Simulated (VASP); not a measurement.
The cell holds one Si (diamond) (111) slab, with vacuum along c, ions free to move until forces fall under 0.03 eV/Å, no reconstruction beyond this 1×1 cell, no spin polarisation, dipole correction on.

Data:

```
CELL_PARAMETERS angstrom
      3.86684     0.00000     0.00000
     -1.93342     3.34878     0.00000
      0.00000     0.00000    30.88999
ATOMIC_POSITIONS crystal
  Si 0.00000 0.00000 0.30812
  Si 0.33333 0.66667 0.28764
  Si 0.66667 0.33333 0.41041
  Si 0.00000 0.00000 0.38541
  Si 0.33333 0.66667 0.51270
  Si 0.66667 0.33333 0.48730
  Si 0.00000 0.00000 0.61459
  Si 0.33333 0.66667 0.58959
  Si 0.66667 0.33333 0.71236
  Si 0.00000 0.00000 0.69188
```

These are PBE GGA, VASP's PBE PAW potentials (set 64) (plane waves; VASP) values and carry that method's errors. Run with 400 eV cut-off, 8×8×1 Γ-centred mesh, first-order Methfessel-Paxton smearing of 0.10 eV, potentials Si.

Slab and bulk use different k-meshes, so the surface energy is good to a few per cent at best.

### Question
Predict its surface energy, work function, band gap (on the k-mesh).

### Answer

```
Item                                                         Value
------------------------  ----------------------------------------
surface energy                                           98 meV/Å²
work function                                              4.60 eV
band gap (on the k-mesh)  none (metal, semimetal or under 0.01 eV)
```

Measured: work function 4.60 eV, as given by Richard Tran et al., Surface Science (2019), arXiv:1902.07811. Real Si(111) surfaces reconstruct, which this 1×1 cell can't show, so the close match is partly luck and no test of PBE. The metallic result likewise belongs to the unreconstructed surface with its half-filled dangling bonds, run without spin.

The cell is a thin slab with vacuum, built from Si (diamond): (111) face.
